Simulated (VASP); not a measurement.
# CdSnTe2 (R-3m) in VASP: single point with LDA

Aim: the single point of CdSnTe2 with LDA.

All numbers are computed with VASP 6.6.1; they aren't measurements. Logs are shortened: lines on timing, memory, paths and dates and some standing lists are left out, and cuts for length are marked.

## (1) The cell of the first run

The structure is trigonal, space group R-3m (No. 166). The conventional cell has a = 4.325 Å, b = 4.325 Å, c = 21.845 Å, α = 90.00°, β = 90.00°, γ = 120.00°. Cd (site symmetry -3m) has 6 Te at 2.95 Å within 3.9 Å. Within 4.5 Å of Sn (site symmetry -3m) lie 6 Te at 3.24 Å and 6 Sn at 4.32 Å and 6 Cd at 4.41 Å. Within 4.1 Å of Te (site symmetry 3m) lie 3 Cd at 2.95 Å and 3 Sn at 3.24 Å and 3 Te at 4.03 Å.

## (2) Single point, LDA (strained)

File INCAR:

```
SYSTEM = CdSnTe2
PREC = Accurate ; ENCUT = 520
EDIFF = 1E-6 ; ISMEAR = 0
SIGMA = 0.1 ; LREAL = .False.
LASPH = .True. ; NELM = 60
ALGO = Normal ; ISIF = 2
LWAVE = .False. ; LCHARG = .False.
NBANDS = 27
```

File KPOINTS:

```
regular mesh
0
Gamma
  12 12 12
  0 0 0
```

File POSCAR:

```
CdSnTe2
1.0
    2.1623292063      1.2484213493      7.2815412238
   -2.1623292063      1.2484213493      7.2815412238
    0.0000000000     -2.4968426987      7.2815412238
Cd Sn Te
1 1 2
Direct
    0.0000000000      0.0000000000      0.0000000000
    0.5000000000      0.5000000000      0.5000000000
    0.7389656158      0.7389656158      0.7389656158
    0.2610343842      0.2610343842      0.2610343842
```

Potentials or basis: VASP PAW LDA potentials, release 64 (Cd, Sn_d, Te).

Run with:

```bash
> cat potpaw_LDA.64/Cd/POTCAR potpaw_LDA.64/Sn_d/POTCAR potpaw_LDA.64/Te/POTCAR > POTCAR
> mpirun -np 1 vasp_std > vasp.out
```

OUTCAR:

```text
SYSTEM = CdSnTe2
   PREC = Accurate
   ENCUT = 520
   EDIFF = 1E-6
   ISMEAR = 0
   LREAL = .False.
   LASPH = .True.
   NELM = 60
   ISIF = 2

 ion  position               nearest neighbor table
   1  0.000  0.000  0.000-   3 2.95   3 2.95   4 2.95   4 2.95   3 2.95   4 2.95
   2  0.500  0.500  0.500-   4 3.24   4 3.24   3 3.24   3 3.24   4 3.24   3 3.24
   3  0.739  0.739  0.739-   1 2.95   1 2.95   1 2.95   2 3.24   2 3.24   2 3.24
   4  0.261  0.261  0.261-   1 2.95   1 2.95   1 2.95   2 3.24   2 3.24   2 3.24

  LATTYP: Found a trigonal (rhomboedric) cell.
 ALAT       =     7.6977312278
 COS(alpha) =     0.8421850516

  Lattice vectors:

 A1 = (   2.1623292063,   1.2484213493,   7.2815412238)
 A2 = (  -2.1623292063,   1.2484213493,   7.2815412238)
 A3 = (   0.0000000000,  -2.4968426987,   7.2815412238)

Analysis of symmetry for initial positions (statically):
=====================================================================
 Subroutine PRICEL returns:
 Original cell was already a primitive cell.

 Routine SETGRP: Setting up the symmetry group for a
 trigonal (rhombohedral) supercell.

 Subroutine GETGRP returns: Found 12 space group operations
 (whereof 12 operations were pure point group operations)
 out of a pool of 12 trial point group operations.

The static configuration has the point symmetry D_3d.

Analysis of symmetry for dynamics (positions and initial velocities):
=====================================================================
 Subroutine PRICEL returns:
 Original cell was already a primitive cell.

 Routine SETGRP: Setting up the symmetry group for a
 trigonal (rhombohedral) supercell.

 Subroutine GETGRP returns: Found 12 space group operations
 (whereof 12 operations were pure point group operations)
 out of a pool of 12 trial point group operations.

The dynamic configuration has the point symmetry D_3d.

 Subroutine INISYM returns: Found 12 space group operations
 (whereof 12 operations are pure point group operations),
 and found     1 'primitive' translations

----------------------------------------------------------------------------------------

                                     Primitive cell

  volume of cell :     117.9390

  direct lattice vectors                    reciprocal lattice vectors
     2.162329206  1.248421349  7.281541224     0.231232135  0.133501936  0.045777854
    -2.162329206  1.248421349  7.281541224    -0.231232135  0.133501936  0.045777854
     0.000000000 -2.496842699  7.281541224     0.000000000 -0.267003871  0.045777854
[... 89 lines left out ...]
   LREAL  =      F    real-space projection
   EDIFFG = 0.1E-04   stopping-criterion for IOM
   NSW    =      0    number of steps for IOM
   IBRION =     -1    ionic relax: 0-MD 1-quasi-New 2-CG
   NFREE  =      0    steps in history (QN), initial steepest desc. (CG)
   ISIF   =      2    stress and relaxation
   ISYM   =      2    0-nonsym 1-usesym 2-fastsym
   POTIM  = 0.5000    time-step for ionic-motion
   TEBEG  =    0.0;   TEEND  =   0.0 temperature during run
   PSTRESS=    0.0 pullay stress
   NELECT =      38.0000    total number of electrons
   NUPDOWN=      -1.0000    fix difference up-down
   EMIN   =  10.00;   EMAX   =-10.00  energy-range for DOS
   EFERMI =   0.00;   METHOD = LEGACY
   ISMEAR =     0;   SIGMA  =   0.10  broadening in eV -4-tet -1-fermi 0-gaus
   EFERMI_NEDOS =   21; number of points for ismear=-14 and -15
   IALGO  =     38    algorithm
   IMIX   =      4    mixing-type and parameters
     AMIX     =   0.40;   BMIX     =  1.00
     AMIX_MAG =   1.60;   BMIX_MAG =  1.00
  volume/ion in A,a.u.               =      29.48       198.97
  Fermi-wavevector in a.u.,A,eV,Ry     =   1.122320  2.120878 17.137939  1.259603
  Thomas-Fermi vector in A             =   2.258980
   LORBIT       =      0    0 simple, 1 ext, 2 COOP (PROOUT), +10 PAW based schemes
   GGA     = CA    functional components
   LHFCALC =     F    Hartree Fock is set to
   AEXX    =    0.0000 exact exchange contribution
   IVDW    =     0    specifies the selected vdW correction
   LEPSILON=     F    determine dielectric tensor
   LRPA    =     F    only Hartree local field effects (RPA)
 non-spin polarized calculation
 Gauss-broadening in eV      SIGMA  =   0.10
  energy-cutoff  :      520.00
  volume of cell :      117.94
 maximum number of plane-waves:      3208
 NGX is ok and might be reduce to    60
   NGX = 29   NGY = 29   NGZ = 29

 number of electron      37.9999998 magnetization

 Free energy of the ion-electron system (eV)
  ---------------------------------------------------
  ext. energy  EPLUGINS =         0.00000000
  ---------------------------------------------------
  free energy    TOTEN  =       -14.51103546 eV

  energy without entropy =      -14.50602349  energy(sigma->0) =      -14.50852947

 E-fermi :   5.5132     XC(G=0):  -9.9150

 val. band max:        5.5034176458   @ k =  -0.0833   0.2500   0.0833
 cond. band min:       5.5181993989   @ k =  -0.2500   0.5000   0.1667
 fundamental gap:      0.0147817531
 Fermi energy:         5.5132395641

 k-point     1 :       0.0000    0.0000    0.0000
  band No.  band energies     occupation
      1     -16.0969      2.00000
      2     -16.0969      2.00000
      3     -16.0821      2.00000
      4     -16.0821      2.00000
      5     -16.0809      2.00000
      6      -6.8573      2.00000
[... 709 lines left out ...]
     26      12.2445      0.00000
     27      12.6944      0.00000

 [... further k-points ...]

------------------------ aborting loop because EDIFF is reached ----------------------------------------

  FORCE on cell =-STRESS in cart. coord.  units (eV):
  Direction    XX          YY          ZZ          XY          YZ          ZX
  --------------------------------------------------------------------------------------
  -------------------------------------------------------------------------------------
  Total       -0.8958967     -0.8958967     -2.0405344      0.0000000      0.0000000     -0.0000000
  in kB      -12.1705708    -12.1705708    -27.7202369      0.0000000      0.0000000     -0.0000000
  external PRESSURE =     -17.3537928 kB  Pullay stress =       0.0000000 kB

 VOLUME and BASIS-vectors are now :
 -----------------------------------------------------------------------------
  energy-cutoff  :      520.00
  volume of cell :      117.94
      direct lattice vectors                 reciprocal lattice vectors
     2.162329206  1.248421349  7.281541224     0.231232135  0.133501936  0.045777854
    -2.162329206  1.248421349  7.281541224    -0.231232135  0.133501936  0.045777854
     0.000000000 -2.496842699  7.281541224     0.000000000 -0.267003871  0.045777854

 POSITION                                       TOTAL-FORCE (eV/Angst)
 -----------------------------------------------------------------------------------
      0.00000      0.00000      0.00000         0.000000     -0.000000     -0.000000
      0.00000     -0.00000     10.92231         0.000000     -0.000000     -0.000000
      0.00000     -0.00000     16.14243         0.000000     -0.000000      0.741852
      0.00000     -0.00000      5.70220         0.000000      0.000000     -0.741852
 -----------------------------------------------------------------------------------
    total drift:                               -0.000000     -0.000000      0.000000

  FREE ENERGIE OF THE ION-ELECTRON SYSTEM (eV)
  ---------------------------------------------------
  free  energy   TOTEN  =       -14.5110354621 eV

  energy  without entropy=      -14.5060234864  energy(sigma->0) =      -14.50852947
```

OSZICAR:

```text
N       E                     dE             d eps       ncg     rms          rms(c)
DAV:   1     0.309177158853E+03    0.30918E+03   -0.17636E+04 10398   0.151E+03
DAV:   2     0.181005727367E+02   -0.29108E+03   -0.28174E+03 10391   0.408E+02
DAV:   3    -0.136646111362E+02   -0.31765E+02   -0.31145E+02 12598   0.121E+02
DAV:   4    -0.148214111039E+02   -0.11568E+01   -0.11541E+01 11809   0.225E+01
DAV:   5    -0.148558845194E+02   -0.34473E-01   -0.34470E-01 14462   0.431E+00    0.792E+00
DAV:   6    -0.145336526663E+02    0.32223E+00   -0.67262E-01 11235   0.786E+00    0.608E+00
DAV:   7    -0.145148091498E+02    0.18844E-01   -0.23921E-01 11951   0.253E+00    0.166E+00
DAV:   8    -0.145112313201E+02    0.35778E-02   -0.34891E-02 11208   0.165E+00    0.502E-01
DAV:   9    -0.145111199403E+02    0.11138E-03   -0.37037E-03 11342   0.537E-01    0.107E-01
DAV:  10    -0.145110299342E+02    0.90006E-04   -0.59955E-04 11407   0.232E-01    0.364E-02
DAV:  11    -0.145110347079E+02   -0.47737E-05   -0.66096E-05 12278   0.485E-02    0.221E-02
DAV:  12    -0.145110354621E+02   -0.75422E-06   -0.51629E-06 12445   0.131E-02
   1 F= -.14511035E+02 E0= -.14508529E+02  d E =-.501198E-02
```

stdout:

```text
POSCAR found type information on POSCAR CdSnTe
 POSCAR found :  3 types and       4 ions
 scaLAPACK will be used
 LDA part: xc-table for (Slater(with rela. corr.)+CA(PZ))
 , standard interpolation
 POSCAR, INCAR and KPOINTS ok, starting setup
 FFT: planning ... GRIDC
 FFT: planning ... GRID_SOFT
 FFT: planning ... GRID
 WAVECAR not read
 entering main loop
```

Run time: 22 min. Hardware: 1 thread of Intel Xeon Platinum 8259CL at 2.50GHz (Skylake/Cascade Lake), shared host; peak memory 0.84 GiB.

Results:

```
Free energy            : -14.5110 eV
Pressure               : -1.7 GPa
Largest force          : 0.742 eV/Å
Band gap on the k mesh : zero (bands 19 and 20 overlap by 0.89 eV)
```

Forces in eV/Å, atoms in the order of the input:
```
Cd   0.000  0.000  0.000
Sn   0.000  0.000  0.000
Te   0.000  0.000  0.742
Te   0.000  0.000 -0.742
```

Caveat: the cell differs from its parent crystal (strained); spin-orbit coupling is left out, which moves the levels of the heavy elements.
